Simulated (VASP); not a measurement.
# TePdSe (P3m1) in VASP: further runs

TePdSe is run at these levels: LDA, r2SCAN; tasks: single point.

Program: VASP 6.6.1. These are calculated values, not measurements. Logs are shortened: lines on timing, memory, paths and dates and some standing lists are left out, and cuts for length are marked.

### Step 1. The cell of the first run

It takes space group P3m1 (No. 156, trigonal). Conventional cell: a = 3.979 Å, b = 3.979 Å, c = 5.095 Å, α = 90.00°, β = 90.00°, γ = 120.00°. Te (site symmetry 3m) has 3 Pd at 2.70 Å and 6 Se at 3.32 to 3.55 Å within 3.6 Å. Pd (site symmetry 3m) has 3 Se at 2.63 Å and 3 Te at 2.70 Å within 3.5 Å. Within 3.6 Å of Se (site symmetry 3m) lie 3 Pd at 2.63 Å and 6 Te at 3.32 to 3.55 Å.

### Step 2. Single point, LDA (23.29 Å³/atom)

The input, INCAR:

```
SYSTEM = TePdSe
  ALGO = Normal
  EDIFF = 1E-6
  ENCUT = 500
  GGA = CA
  GGA_COMPAT = .False.
  ISIF = 2
  ISMEAR = -1
  LASPH = .True.
  LCHARG = .False.
  LREAL = .False.
  LWAVE = .False.
  NBANDS = 18
  NELM = 120
  PREC = Accurate
  SIGMA = 0.05
```

The input, KPOINTS:

```
k-points
0
Gamma
  8 8 5
  0 0 0
```

The input, POSCAR:

```
TePdSe
1.0
    3.9791252307      0.0000000000      0.0000000000
   -1.9895626154      3.4460235346      0.0000000000
    0.0000000000      0.0000000000      5.0950715002
Te Pd Se
1 1 1
Direct
    0.0000000000      0.0000000000      0.7305487900
    0.3333333333      0.6666666667      0.0089106300
    0.6666666667      0.3333333333      0.2605405800
```

Potentials or basis: VASP PAW LDA potentials, release 64 (Te, Pd, Se).

Run with:

```bash
$ cat potpaw_LDA.64/Te/POTCAR potpaw_LDA.64/Pd/POTCAR potpaw_LDA.64/Se/POTCAR > POTCAR
$ mpirun -np 1 vasp_std > vasp.out
```

OUTCAR:

```text
SYSTEM = TePdSe
   EDIFF = 1E-6
   ENCUT = 500
   GGA = CA
   ISIF = 2
   ISMEAR = -1
   LASPH = .True.
   LREAL = .False.
   NELM = 120
   PREC = Accurate

 ion  position               nearest neighbor table
   1  0.000  0.000  0.731-   2 2.70   2 2.70   2 2.70
   2  0.333  0.667  0.009-   3 2.63   3 2.63   3 2.63   1 2.70   1 2.70   1 2.70
   3  0.667  0.333  0.261-   2 2.63   2 2.63   2 2.63

  LATTYP: Found a hexagonal cell.
 ALAT       =     3.9791252307
 C/A-ratio  =     1.2804501504

  Lattice vectors:

 A1 = (   3.9791252307,   0.0000000000,   0.0000000000)
 A2 = (  -1.9895626154,   3.4460235346,   0.0000000000)
 A3 = (   0.0000000000,   0.0000000000,   5.0950715002)

Analysis of symmetry for initial positions (statically):
=====================================================================
 Subroutine PRICEL returns:
 Original cell was already a primitive cell.

 Routine SETGRP: Setting up the symmetry group for a
 hexagonal supercell.

 Subroutine GETGRP returns: Found  6 space group operations
 (whereof  6 operations were pure point group operations)
 out of a pool of 24 trial point group operations.

The static configuration has the point symmetry C_3v.

Analysis of symmetry for dynamics (positions and initial velocities):
=====================================================================
 Subroutine PRICEL returns:
 Original cell was already a primitive cell.

 Routine SETGRP: Setting up the symmetry group for a
 hexagonal supercell.

 Subroutine GETGRP returns: Found  6 space group operations
 (whereof  6 operations were pure point group operations)
 out of a pool of 24 trial point group operations.

The dynamic configuration has the point symmetry C_3v.

 Subroutine INISYM returns: Found  6 space group operations
 (whereof  6 operations are pure point group operations),
 and found     1 'primitive' translations

----------------------------------------------------------------------------------------

                                     Primitive cell

  volume of cell :      69.8644

  direct lattice vectors                    reciprocal lattice vectors
     3.979125231  0.000000000  0.000000000     0.251311517  0.145094772  0.000000000
[... 84 lines left out ...]
   LSORBIT =      F    spin-orbit coupling
   LASPH  =      T    aspherical Exc in radial PAW
   ENCUT  =  500.0 eV  36.75 Ry    6.06 a.u.   7.25  7.25  9.29*2*pi/ulx,y,z
   NELM   =    120;   NELMIN=  2; NELMDL= -5     # of ELM steps
   EDIFF  = 0.1E-05   stopping-criterion for ELM
   LREAL  =      F    real-space projection
   EDIFFG = 0.1E-04   stopping-criterion for IOM
   NSW    =      0    number of steps for IOM
   IBRION =     -1    ionic relax: 0-MD 1-quasi-New 2-CG
   NFREE  =      0    steps in history (QN), initial steepest desc. (CG)
   ISIF   =      2    stress and relaxation
   ISYM   =      2    0-nonsym 1-usesym 2-fastsym
   POTIM  = 0.5000    time-step for ionic-motion
   TEBEG  =    0.0;   TEEND  =   0.0 temperature during run
   PSTRESS=    0.0 pullay stress
   NELECT =      22.0000    total number of electrons
   NUPDOWN=      -1.0000    fix difference up-down
   EMIN   =  10.00;   EMAX   =-10.00  energy-range for DOS
   EFERMI =   0.00;   METHOD = LEGACY
   ISMEAR =    -1;   SIGMA  =   0.05  broadening in eV -4-tet -1-fermi 0-gaus
   EFERMI_NEDOS =   21; number of points for ismear=-14 and -15
   IALGO  =     38    algorithm
   IMIX   =      4    mixing-type and parameters
     AMIX     =   0.40;   BMIX     =  1.00
     AMIX_MAG =   1.60;   BMIX_MAG =  1.00
  volume/ion in A,a.u.               =      23.29       157.16
  Fermi-wavevector in a.u.,A,eV,Ry     =   1.113774  2.104727 16.877921  1.240492
  Thomas-Fermi vector in A             =   2.250362
   LORBIT       =      0    0 simple, 1 ext, 2 COOP (PROOUT), +10 PAW based schemes
   GGA     = CA    functional components
   LHFCALC =     F    Hartree Fock is set to
   AEXX    =    0.0000 exact exchange contribution
   IVDW    =     0    specifies the selected vdW correction
   LEPSILON=     F    determine dielectric tensor
   LRPA    =     F    only Hartree local field effects (RPA)
 non-spin polarized calculation
  energy-cutoff  :      500.00
  volume of cell :       69.86
 maximum number of plane-waves:      1813
 NGX is ok and might be reduce to    30
   NGX = 15   NGY = 15   NGZ = 19

 number of electron      22.0000002 magnetization

 Free energy of the ion-electron system (eV)
  ---------------------------------------------------
  ext. energy  EPLUGINS =         0.00000000
  ---------------------------------------------------
  free energy    TOTEN  =       -15.40579784 eV

  energy without entropy =      -15.39313496  energy(sigma->0) =      -15.39946640

 E-fermi :   6.4189     XC(G=0): -10.5844

 val. band max:        6.4168665036   @ k =  -0.1250   0.3750   0.2000
 cond. band min:       6.4992593925   @ k =   0.1250   0.0000   0.4000
 fundamental gap:      0.0823928889
 Fermi energy:         6.4189094078

 k-point     1 :       0.0000    0.0000    0.0000
  band No.  band energies     occupation
      1      -7.5490      2.00000
      2      -4.5877      2.00000
      3       0.6357      2.00000
      4       1.5681      2.00000
      5       1.5681      2.00000
      6       3.2984      2.00000
[... 481 lines left out ...]
      5       1.9692      2.00000
      6       2.6429      2.00000
[... 10 lines left out ...]
     17      14.2393      0.00000
     18      15.1026      0.00000

 [... further k-points ...]

------------------------ aborting loop because EDIFF is reached ----------------------------------------

  FORCE on cell =-STRESS in cart. coord.  units (eV):
  Direction    XX          YY          ZZ          XY          YZ          ZX
  --------------------------------------------------------------------------------------
  -------------------------------------------------------------------------------------
  Total       -3.6497729     -3.6497729     -3.3575684      0.0000000      0.0000000      0.0000000
  in kB      -83.6990055    -83.6990055    -76.9979791      0.0000000      0.0000000      0.0000000
  external PRESSURE =     -81.4653300 kB  Pullay stress =       0.0000000 kB

 VOLUME and BASIS-vectors are now :
 -----------------------------------------------------------------------------
  energy-cutoff  :      500.00
  volume of cell :       69.86
      direct lattice vectors                 reciprocal lattice vectors
     3.979125231  0.000000000  0.000000000     0.251311517  0.145094772  0.000000000
    -1.989562615  3.446023535  0.000000000     0.000000000  0.290189545  0.000000000
     0.000000000  0.000000000  5.095071500     0.000000000  0.000000000  0.196268099

 POSITION                                       TOTAL-FORCE (eV/Angst)
 -----------------------------------------------------------------------------------
      0.00000      0.00000      3.72220        -0.000000      0.000000      0.444674
     -0.00000      2.29735      0.04540         0.000000      0.000000     -0.009776
      1.98956      1.14867      1.32747        -0.000000     -0.000000     -0.434898
 -----------------------------------------------------------------------------------
    total drift:                               -0.000000      0.000000      0.000451

  FREE ENERGIE OF THE ION-ELECTRON SYSTEM (eV)
  ---------------------------------------------------
  free  energy   TOTEN  =       -15.4057978383 eV

  energy  without entropy=      -15.3931349649  energy(sigma->0) =      -15.39946640
```

Wall time 83 s (1 thread of Intel Xeon 8481C, shared host); peak memory 0.19 GiB.

Results:

| Quantity | Value |
| --- | --- |
| Free energy | -15.4058 eV |
| Pressure | -8.1 GPa |
| Largest force | 0.445 eV/Å |
| Band gap on the k mesh | zero (bands 11 and 12 overlap by 1.29 eV) |

Forces on the atoms (eV/Å):
```
Te   0.000  0.000  0.445
Pd   0.000  0.000 -0.010
Se   0.000  0.000 -0.435
```

Stress tensor (GPa, compression positive):
```
-8.37  0.00  0.00
 0.00 -8.37  0.00
 0.00  0.00 -7.70
```

Caveat: the cell stands under tension; spin-orbit coupling is left out, which moves the levels of the heavy elements.

### Step 3. Single point, LDA (21.50 Å³/atom)

This run uses another cell than the first one, of 21.50 Å³/atom.

The input, INCAR:

```
SYSTEM = TePdSe
PREC = Accurate ; ENCUT = 500
EDIFF = 1E-6 ; ISMEAR = -1
SIGMA = 0.05 ; LREAL = .False.
LASPH = .True. ; NELM = 120
ALGO = Normal ; ISIF = 2
LWAVE = .False. ; LCHARG = .False.
NBANDS = 18 ; GGA_COMPAT = .False.
```

The input, KPOINTS:

```
regular mesh
0
Gamma
  8 8 5
  0 0 0
```

The input, POSCAR:

```
TePdSe
1.0
    3.8743623766      0.0000000000      0.0000000000
   -1.9371811883      3.3552962416      0.0000000000
    0.0000000000      0.0000000000      4.9609278880
Te Pd Se
1 1 1
Direct
    0.0000000000      0.0000000000      0.7305487900
    0.3333333333      0.6666666667      0.0089106300
    0.6666666667      0.3333333333      0.2605405800
```

Potentials or basis: VASP PAW LDA potentials, release 64 (Te, Pd, Se).

Run with:

```bash
$ cat potpaw_LDA.64/Te/POTCAR potpaw_LDA.64/Pd/POTCAR potpaw_LDA.64/Se/POTCAR > POTCAR
$ mpirun -np 1 vasp_std > vasp.out
```

It took 23 s on 1 thread of Intel Xeon 8481C, shared host; peak memory 0.19 GiB.

Results (log left out):

* Free energy: -15.5711 eV
* Pressure: -1.1 GPa
* Largest force: 0.193 eV/Å
* Band gap on the k mesh: zero (bands 11 and 12 overlap by 1.42 eV)

Forces on the atoms (eV/Å):
```
Te   0.000  0.000 -0.193
Pd   0.000  0.000  0.144
Se   0.000  0.000  0.050
```

Stress tensor (GPa, compression positive):
```
-0.80  0.00  0.00
 0.00 -0.80  0.00
 0.00  0.00 -1.78
```

Levels at points of the mesh, in eV from the Fermi level:
| k point | band 7 | band 8 | band 9 | band 10 | band 11 | band 12 | band 13 | band 14 | band 15 | band 16 |
| --- | --- | --- | --- | --- | --- | --- | --- | --- | --- | --- |
| (0.00, 0.00, 0.00) | -3.56 | -2.36 | -0.38 | -0.38 | 0.94 | 0.94 | 1.54 | 3.17 | 5.42 | 6.98 |
| (0.50, 0.00, 0.00) | -3.38 | -3.32 | -3.18 | -2.99 | -2.43 | 0.17 | 2.33 | 4.49 | 6.22 | 6.73 |

Caveat: spin-orbit coupling is left out, which moves the levels of the heavy elements.

(Continued in part 2 of 2.)

The gap in the log of VASP goes by the Fermi energy; the results here count the filled bands.